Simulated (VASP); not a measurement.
# MnSe (F-43m) in VASP: notebook

Runs on MnSe. Level: PBEsol. Tasks: single point, relaxation of cell and atoms.

Program: VASP 6.6.1. These are calculated values, not measurements. Logs are shortened: lines on timing, memory, paths and dates and some standing lists are left out, and cuts for length are marked.

### 1 The cell of the first run

It takes space group F-43m (No. 216, cubic). Conventional cell: a = 5.811 Å, b = 5.811 Å, c = 5.811 Å, α = 90.00°, β = 90.00°, γ = 90.00°. Mn (site symmetry -43m) has 4 Se at 2.52 Å within 3.3 Å. Within 3.3 Å of Se (site symmetry -43m) lie 4 Mn at 2.52 Å.

### 2 Single point, PBEsol, collinear spin, ferromagnetic start

File INCAR:

```
SYSTEM = MnSe
PREC = Accurate
ENCUT = 520
EDIFF = 1E-7
ISMEAR = 0
SIGMA = 0.1
LREAL = .FALSE.
LASPH = .TRUE.
NELM = 150
ALGO = Normal
ISIF = 2
LWAVE = .FALSE.
LCHARG = .FALSE.
ISPIN = 2
MAGMOM = 4.58 0
LORBIT = 11
LMAXMIX = 4
GGA = PS
NBANDS = 20
```

File KPOINTS:

```
regular mesh
0
G
  12 12 12
  0 0 0
```

File POSCAR:

```
MnSe
1.0
    0.0000000000      2.9056363760      2.9056363760
    2.9056363760      0.0000000000      2.9056363760
    2.9056363760      2.9056363760      0.0000000000
Mn Se
1 1
Direct
    0.0000000000      0.0000000000      0.0000000000
    0.2500000000      0.2500000000      0.2500000000
```

Potentials or basis: VASP PAW PBE potentials, release 64 (Mn_pv, Se).

The run is started by

```bash
$ cat potpaw_PBE.64/Mn_pv/POTCAR potpaw_PBE.64/Se/POTCAR > POTCAR
$ mpirun -np 1 vasp_std > vasp.out
```

OUTCAR:

```text
SYSTEM = MnSe
   PREC = Accurate
   ENCUT = 520
   EDIFF = 1E-7
   ISMEAR = 0
   LREAL = .FALSE.
   LASPH = .TRUE.
   NELM = 150
   ISIF = 2
   ISPIN = 2
   LORBIT = 11
   GGA = PS

 ion  position               nearest neighbor table
   1  0.000  0.000  0.000-   2 2.52   2 2.52   2 2.52   2 2.52
   2  0.250  0.250  0.250-   1 2.52   1 2.52   1 2.52   1 2.52

  LATTYP: Found a face centered cubic cell.
 ALAT       =     5.8112727520

  Lattice vectors:

 A1 = (   0.0000000000,   2.9056363760,   2.9056363760)
 A2 = (   2.9056363760,   0.0000000000,   2.9056363760)
 A3 = (   2.9056363760,   2.9056363760,   0.0000000000)

Analysis of symmetry for initial positions (statically):
=====================================================================
 Subroutine PRICEL returns:
 Original cell was already a primitive cell.

 Routine SETGRP: Setting up the symmetry group for a
 face centered cubic supercell.

 Subroutine GETGRP returns: Found 24 space group operations
 (whereof 24 operations were pure point group operations)
 out of a pool of 48 trial point group operations.

The static configuration has the point symmetry T_d .

Analysis of symmetry for dynamics (positions and initial velocities):
=====================================================================
 Subroutine PRICEL returns:
 Original cell was already a primitive cell.

 Routine SETGRP: Setting up the symmetry group for a
 face centered cubic supercell.

 Subroutine GETGRP returns: Found 24 space group operations
 (whereof 24 operations were pure point group operations)
 out of a pool of 48 trial point group operations.

The dynamic configuration has the point symmetry T_d .

Analysis of structural, dynamic, and magnetic symmetry:
=====================================================================
 Subroutine PRICEL returns:
 Original cell was already a primitive cell.

 Routine SETGRP: Setting up the symmetry group for a
 face centered cubic supercell.

 Subroutine GETGRP returns: Found 24 space group operations
 (whereof 24 operations were pure point group operations)
 out of a pool of 48 trial point group operations.

The overall configuration has the point symmetry T_d .

 Subroutine INISYM returns: Found 24 space group operations
 (whereof 24 operations are pure point group operations),
 and found     1 'primitive' translations

----------------------------------------------------------------------------------------

                                     Primitive cell

  volume of cell :      49.0630

  direct lattice vectors                    reciprocal lattice vectors
     0.000000000  2.905636376  2.905636376    -0.172079343  0.172079343  0.172079343
     2.905636376  0.000000000  2.905636376     0.172079343 -0.172079343  0.172079343
     2.905636376  2.905636376  0.000000000     0.172079343  0.172079343 -0.172079343

  length of vectors
     4.109190370  4.109190370  4.109190370     0.298050166  0.298050166  0.298050166

  position of ions in fractional coordinates (direct lattice)
     0.000000000  0.000000000  0.000000000
     0.250000000  0.250000000  0.250000000

  ion indices of the primitive-cell ions
   primitive index   ion index
                 1           1
                 2           2

----------------------------------------------------------------------------------------

 KPOINTS: regular mesh

Automatic generation of k-mesh.
 Grid dimensions read from file:
 generate k-points for:   12   12   12

 Generating k-lattice:

  Cartesian coordinates                     Fractional coordinates (reciprocal lattice)
    -0.014339945  0.014339945  0.014339945     0.083333333  0.000000000  0.000000000
     0.014339945 -0.014339945  0.014339945     0.000000000  0.083333333  0.000000000
     0.014339945  0.014339945 -0.014339945     0.000000000  0.000000000  0.083333333

  Length of vectors
     0.024837514  0.024837514  0.024837514

  Shift w.r.t. Gamma in fractional coordinates (k-lattice)
     0.000000000  0.000000000  0.000000000

 Subroutine IBZKPT returns following result:
 ===========================================

 Found     72 irreducible k-points:

 Following reciprocal coordinates:
            Coordinates               Weight
  0.000000  0.000000  0.000000      1.000000
  0.083333  0.000000  0.000000      8.000000
  0.166667  0.000000  0.000000      8.000000
  0.250000  0.000000  0.000000      8.000000
  0.333333  0.000000  0.000000      8.000000
  0.416667  0.000000  0.000000      8.000000
[... 16 lines left out ...]
  0.500000  0.166667  0.000000     24.000000
 -0.416667  0.166667  0.000000     24.000000
 [... further k-points ...]
   k-points           NKPTS =     72   k-points in BZ     NKDIM =     72   number of bands    NBANDS=     20
   number of dos      NEDOS =    301   number of ions     NIONS =      2
   total plane-waves  NPLWV =  32768
   dimension x,y,z NGX =    32 NGY =   32 NGZ =   32
   dimension x,y,z NGXF=    64 NGYF=   64 NGZF=   64
   ions per type =               1   1
   NGX,Y,Z   is equivalent  to a cutoff of  12.95, 12.95, 12.95 a.u.
   NGXF,Y,Z  is equivalent  to a cutoff of  25.89, 25.89, 25.89 a.u.
 SYSTEM =  MnSe
   PREC   = accura    normal or accurate (medium, high low for compatibility)
   ISTART =      0    job   : 0-new  1-cont  2-samecut
   ICHARG =      2    charge: 1-file 2-atom 10-const
   ISPIN  =      2    spin polarized calculation?
   LNONCOLLINEAR =      F non collinear calculations
   LSORBIT =      F    spin-orbit coupling
   LASPH  =      T    aspherical Exc in radial PAW
   ENCUT  =  520.0 eV  38.22 Ry    6.18 a.u.   7.64  7.64  7.64*2*pi/ulx,y,z
   NELM   =    150;   NELMIN=  2; NELMDL= -5     # of ELM steps
   EDIFF  = 0.1E-06   stopping-criterion for ELM
   LREAL  =      F    real-space projection
   EDIFFG = 0.1E-05   stopping-criterion for IOM
   NSW    =      0    number of steps for IOM
   IBRION =     -1    ionic relax: 0-MD 1-quasi-New 2-CG
   NFREE  =      0    steps in history (QN), initial steepest desc. (CG)
   ISIF   =      2    stress and relaxation
   ISYM   =      2    0-nonsym 1-usesym 2-fastsym
   POTIM  = 0.5000    time-step for ionic-motion
   TEBEG  =    0.0;   TEEND  =   0.0 temperature during run
   PSTRESS=    0.0 pullay stress
   NELECT =      19.0000    total number of electrons
   NUPDOWN=      -1.0000    fix difference up-down
   EMIN   =  10.00;   EMAX   =-10.00  energy-range for DOS
   EFERMI =   0.00;   METHOD = LEGACY
   ISMEAR =     0;   SIGMA  =   0.10  broadening in eV -4-tet -1-fermi 0-gaus
   EFERMI_NEDOS =   21; number of points for ismear=-14 and -15
   IALGO  =     38    algorithm
   IMIX   =      4    mixing-type and parameters
     AMIX     =   0.40;   BMIX     =  1.00
     AMIX_MAG =   1.60;   BMIX_MAG =  1.00
  volume/ion in A,a.u.               =      24.53       165.55
  Fermi-wavevector in a.u.,A,eV,Ry     =   1.193277  2.254967 19.373486  1.423911
  Thomas-Fermi vector in A             =   2.329296
   LORBIT       =     11    0 simple, 1 ext, 2 COOP (PROOUT), +10 PAW based schemes
   GGA     = PS    functional components
   LHFCALC =     F    Hartree Fock is set to
   AEXX    =    0.0000 exact exchange contribution
   IVDW    =     0    specifies the selected vdW correction
   LEPSILON=     F    determine dielectric tensor
   LRPA    =     F    only Hartree local field effects (RPA)
 spin polarized calculation
 Gauss-broadening in eV      SIGMA  =   0.10
  energy-cutoff  :      520.00
  volume of cell :       49.06
 maximum number of plane-waves:      1363
   NGX = 15   NGY = 15   NGZ = 15

 number of electron      19.0000014 magnetization       4.8740761

 Free energy of the ion-electron system (eV)
  ---------------------------------------------------
  ext. energy  EPLUGINS =         0.00000000
  ---------------------------------------------------
  free energy    TOTEN  =       -13.88097384 eV

  energy without entropy =      -13.87506619  energy(sigma->0) =      -13.87802002

 E-fermi :   3.6819     XC(G=0):  -9.3428

 val. band max:        3.6771016003   @ k =   0.4167   0.4167   0.0000
 cond. band min:       3.6962870611   @ k =  -0.4167   0.4167   0.0833
 fundamental gap:      0.0191854609
 Fermi energy:         3.6819281405

 spin component 1

 k-point     1 :       0.0000    0.0000    0.0000
  band No.  band energies     occupation
      1     -46.9441      1.00000
      2     -46.9441      1.00000
      3     -46.9441      1.00000
      4     -10.2692      1.00000
      5      -0.9546      1.00000
      6      -0.9546      1.00000
[... 12 lines left out ...]
     19      14.3255      0.00000
     20      15.1531      0.00000
[... 507 lines left out ...]
 k-point    24 :      -0.4167    0.1667    0.0000
  band No.  band energies     occupation
      1     -46.9461      1.00000
      2     -46.9448      1.00000
      3     -46.9445      1.00000
      4      -9.5869      1.00000
      5      -1.6934      1.00000
      6      -0.9138      1.00000
[... 12 lines left out ...]
     19      15.1944      0.00000
     20      17.4587      0.00000

 [... further k-points ...]

 spin component 2

 k-point     1 :       0.0000    0.0000    0.0000
  band No.  band energies     occupation
      1     -42.4628      1.00000
      2     -42.4628      1.00000
      3     -42.4628      1.00000
      4     -10.0043      1.00000
      5       0.7490      1.00000
      6       0.7490      1.00000
[... 12 lines left out ...]
     19      15.2600      0.00000
     20      16.0032      0.00000
[... 507 lines left out ...]
 k-point    24 :      -0.4167    0.1667    0.0000
  band No.  band energies     occupation
      1     -42.4658      1.00000
      2     -42.4639      1.00000
      3     -42.4635      1.00000
      4      -9.3721      1.00000
      5      -1.0617      1.00000
      6       0.3430      1.00000
[... 12 lines left out ...]
     19      16.0290      0.00000
     20      18.2785      0.00000

 [... further k-points ...]

------------------------ aborting loop because EDIFF is reached ----------------------------------------

  FORCE on cell =-STRESS in cart. coord.  units (eV):
  Direction    XX          YY          ZZ          XY          YZ          ZX
  --------------------------------------------------------------------------------------
  -------------------------------------------------------------------------------------
  Total        0.0367087      0.0367087      0.0367087      0.0000000     -0.0000000      0.0000000
  in kB        1.1987421      1.1987421      1.1987421      0.0000000     -0.0000000      0.0000000
  external PRESSURE =       1.1987421 kB  Pullay stress =       0.0000000 kB

 VOLUME and BASIS-vectors are now :
 -----------------------------------------------------------------------------
  energy-cutoff  :      520.00
  volume of cell :       49.06
      direct lattice vectors                 reciprocal lattice vectors
     0.000000000  2.905636376  2.905636376    -0.172079343  0.172079343  0.172079343
     2.905636376  0.000000000  2.905636376     0.172079343 -0.172079343  0.172079343
     2.905636376  2.905636376  0.000000000     0.172079343  0.172079343 -0.172079343

 POSITION                                       TOTAL-FORCE (eV/Angst)
 -----------------------------------------------------------------------------------
      0.00000      0.00000      0.00000         0.000000      0.000000      0.000000
      1.45282      1.45282      1.45282        -0.000000     -0.000000     -0.000000
 -----------------------------------------------------------------------------------
    total drift:                                0.000000      0.000000      0.000000

  FREE ENERGIE OF THE ION-ELECTRON SYSTEM (eV)
  ---------------------------------------------------
  free  energy   TOTEN  =       -13.8809738400 eV

  energy  without entropy=      -13.8750661944  energy(sigma->0) =      -13.87802002

 total charge

# of ion       s       p       d       tot
------------------------------------------
    1        0.272   6.211   4.908  11.390
    2        1.435   2.443   0.032   3.911
--------------------------------------------------
tot          1.707   8.654   4.940  15.301

 magnetization (x)

# of ion       s       p       d       tot
------------------------------------------
    1        0.054   0.067   4.169   4.290
    2        0.010   0.051   0.021   0.083
--------------------------------------------------
tot          0.064   0.118   4.190   4.372
```

It took 48 s on 1 thread of Intel Xeon 6975P-C (Granite Rapids), shared host; peak memory 0.28 GiB.

Results:

```yaml
Free_energy: -13.8810 eV
Pressure: 0.1 GPa
Net_moment: 4.87 μB per cell
Site_moments: Mn +4.29; Se +0.08 μB
Valence_electrons_inside_the_program's_atomic_spheres: Mn 11.39; Se 3.91
```

Caveat: the PAW data sets were made with another functional, which shifts forces and pressure a little; a cell with one magnetic atom can't hold antiferromagnetic order, which such compounds often take; semilocal functionals often make such compounds metallic where correlation or magnetic order opens a gap, which also shifts bond lengths.

### 3 Relaxation of cell and atoms, PBEsol, collinear spin, ferromagnetic start

This run uses another cell than the first one, of 24.64 Å³/atom.

File INCAR:

```
SYSTEM = MnSe
PREC = Accurate ; ENCUT = 600
EDIFF = 1E-6 ; ISMEAR = 0
SIGMA = 0.1 ; LREAL = .FALSE.
LASPH = .TRUE. ; NELM = 150
ALGO = Normal ; ISIF = 3
LWAVE = .FALSE. ; LCHARG = .FALSE.
ISPIN = 2 ; MAGMOM = 4.58 0
LORBIT = 11 ; LMAXMIX = 4
GGA = PS ; IBRION = 2
NSW = 100 ; EDIFFG = -0.005
```

File KPOINTS:

```
Automatic mesh
0
G
  12 12 12
  0 0 0
```

File POSCAR:

```
MnSe
1.0
    0.0000000000      2.9100000000      2.9100000000
    2.9100000000      0.0000000000      2.9100000000
    2.9100000000      2.9100000000      0.0000000000
Mn Se
1 1
Direct
    0.0000000000      0.0000000000      0.0000000000
    0.2500000000      0.2500000000      0.2500000000
```

Potentials or basis: VASP PAW PBE potentials, release 64 (Mn_pv, Se).

The run is started by

```bash
$ cat potpaw_PBE.64/Mn_pv/POTCAR potpaw_PBE.64/Se/POTCAR > POTCAR
$ mpirun -np 1 vasp_std > vasp.out
```

It took 77 s on 1 thread of Intel Xeon 6975P-C (Granite Rapids), shared host; peak memory 0.31 GiB.

It converged, with:

* Free energy: -13.8809 eV
* Relaxed volume: 24.60 Å³/atom
* Relaxed cell: a = 4.113 Å, b = 4.113 Å, c = 4.113 Å, α = 60.00°, β = 60.00°, γ = 60.00°
* Space group after relaxing (to 0.1 Å): F-43m (No. 216)
* Energy gained by relaxing: 0.0 meV/atom
* Ionic steps: 2
* Pressure after relaxing: 0.0 GPa
* Net moment: 4.88 μB per cell
* Site moments: Mn +4.29; Se +0.08 μB
* Valence electrons inside the program's atomic spheres: Mn 11.39; Se 3.91

Final structure:
```
Mn Se
1.0
     0.00000    2.90850    2.90850
     2.90850    0.00000    2.90850
     2.90850    2.90850    0.00000
Mn Se
1 1
Direct
  0.00000 0.00000 0.00000
  0.25000 0.25000 0.25000
```

Levels at points of the mesh, in eV from the Fermi level:
Spin up:
| k point | band 8 | band 9 | band 10 | band 11 | band 12 | band 13 | band 14 | band 15 |
| --- | --- | --- | --- | --- | --- | --- | --- | --- |
| (0.00, 0.00, 0.00) | -3.24 | -3.24 | 0.37 | 0.37 | 0.37 | 0.61 | 5.43 | 5.43 |
| (0.50, 0.00, 0.00) | -3.16 | -3.16 | -2.97 | -0.69 | -0.69 | 2.46 | 5.91 | 5.91 |
| (0.50, 0.50, 0.00) | -3.21 | -3.08 | -2.81 | -2.15 | -2.15 | 2.38 | 3.85 | 9.24 |
Spin down:
```tsv
k point	band 4	band 5	band 6	band 7	band 8	band 9	band 10	band 11
(0.00, 0.00, 0.00)	-13.68	-2.93	-2.93	-2.93	0.74	0.74	1.57	2.96
(0.50, 0.00, 0.00)	-13.10	-4.95	-2.87	-2.87	0.76	0.84	0.84	1.95
(0.50, 0.50, 0.00)	-12.91	-4.85	-3.03	-3.03	-0.03	0.73	1.07	1.16
```

Caveat: the PAW data sets were made with another functional, which shifts forces and pressure a little; a cell with one magnetic atom can't hold antiferromagnetic order, which such compounds often take; semilocal functionals often make such compounds metallic where correlation or magnetic order opens a gap, which also shifts bond lengths.

### 4 Single point, PBEsol, collinear spin, ferromagnetic start

This run uses another cell than the first one, of 24.64 Å³/atom.

File INCAR:

```
PREC     = Accurate       # precision mode
ENCUT    = 520            # plane-wave cutoff, eV
EDIFF    = 1E-6           # SCF threshold, eV
ISMEAR   = 0              # smearing method
SIGMA    = 0.1            # smearing width, eV
LREAL    = F              # projectors in reciprocal space
LASPH    = T              # aspherical terms in the spheres
NELM     = 150            # most SCF steps
ALGO     = Normal         # electronic algorithm
ISIF     = 2              # what is computed and relaxed
LWAVE    = F              # write WAVECAR
LCHARG   = F              # write CHGCAR
ISPIN    = 2              # spin polarisation
MAGMOM   = 4 0            # initial moments
LORBIT   = 11             # projections on sites
LMAXMIX  = 4              # l up to which the mixer works
GGA      = PS             # functional
NBANDS   = 20             # bands
```

File KPOINTS:

```
regular mesh
0
Gamma
  6 6 6
```

POSCAR is that of step 3.

The run is started by

```bash
$ cat potpaw_PBE.64/Mn_pv/POTCAR potpaw_PBE.64/Se/POTCAR > POTCAR
$ mpirun -np 1 vasp_std > vasp.out
```

Run time: 15 s. Hardware: 1 thread of Intel Xeon 6975P-C (Granite Rapids), shared host; peak memory 0.2 GiB.

The run converged. Its results:

| Property | Result |
| --- | --- |
| Free energy | -13.8808 eV |
| Pressure | -0.4 GPa |
| Net moment | 4.84 μB per cell |
| Site moments | Mn +4.27; Se +0.07 μB |
| Valence electrons inside the program's atomic spheres | Mn 11.39; Se 3.91 |

Levels at points of the mesh, in eV from the Fermi level:
Spin up:
```csv
k point,band 8,band 9,band 10,band 11,band 12,band 13,band 14,band 15,band 16,band 17
"(0.00, 0.00, 0.00)",-3.24,-3.24,0.35,0.35,0.35,0.59,5.42,5.42,5.42,10.30
"(0.50, 0.00, 0.00)",-3.16,-3.16,-2.97,-0.70,-0.70,2.44,5.89,5.89,6.85,10.04
"(0.50, 0.50, 0.00)",-3.21,-3.08,-2.82,-2.15,-2.15,2.37,3.83,9.21,10.36,10.36
```
Spin down:
| k point | band 4 | band 5 | band 6 | band 7 | band 8 | band 9 | band 10 | band 11 |
| --- | --- | --- | --- | --- | --- | --- | --- | --- |
| (0.00, 0.00, 0.00) | -13.71 | -2.96 | -2.96 | -2.96 | 0.72 | 0.72 | 1.52 | 2.93 |
| (0.50, 0.00, 0.00) | -13.14 | -4.98 | -2.90 | -2.90 | 0.73 | 0.82 | 0.82 | 1.92 |
| (0.50, 0.50, 0.00) | -12.95 | -4.88 | -3.06 | -3.06 | -0.06 | 0.71 | 1.05 | 1.13 |

Caveat: the PAW data sets were made with another functional, which shifts forces and pressure a little; a cell with one magnetic atom can't hold antiferromagnetic order, which such compounds often take; semilocal functionals often make such compounds metallic where correlation or magnetic order opens a gap, which also shifts bond lengths. With open d or f shells a metallic result of PBEsol can be an artefact of self-interaction; +U or a hybrid may open a gap.

### 5 The runs side by side

| task | cell | k mesh | cutoff (eV) | gap on the mesh (eV) | pressure (GPa) | moment (μB) |
| --- | --- | --- | --- | --- | --- | --- |
| single point | a = 4.109 Å, angles 60.0°, 2 atoms | 12 × 12 × 12 | 520 | none | 0.1 | 4.87 |
| relaxation of cell and atoms | relaxed from a = 4.115 Å, angles 60.0°, 2 atoms | 12 × 12 × 12 | 600 | none | 0.0 | 4.88 |
| single point | a = 4.115 Å, angles 60.0°, 2 atoms | 6 × 6 × 6 | 520 | none | -0.4 | 4.84 |

Alike in all rows: level PBEsol; potentials or basis VASP PAW PBE potentials, release 64 (Mn_pv, Se); spin collinear, ferromagnetic start; smearing gaussian 0.1 eV.

Caveats: the PAW data sets were made with another functional, which shifts forces and pressure a little; a cell with one magnetic atom can't hold antiferromagnetic order, which such compounds often take; semilocal functionals often make such compounds metallic where correlation or magnetic order opens a gap, which also shifts bond lengths.

Absolute energies hang on the potentials; compare differences alone.

The gap in the log of VASP goes by the Fermi energy; the results here count the filled bands.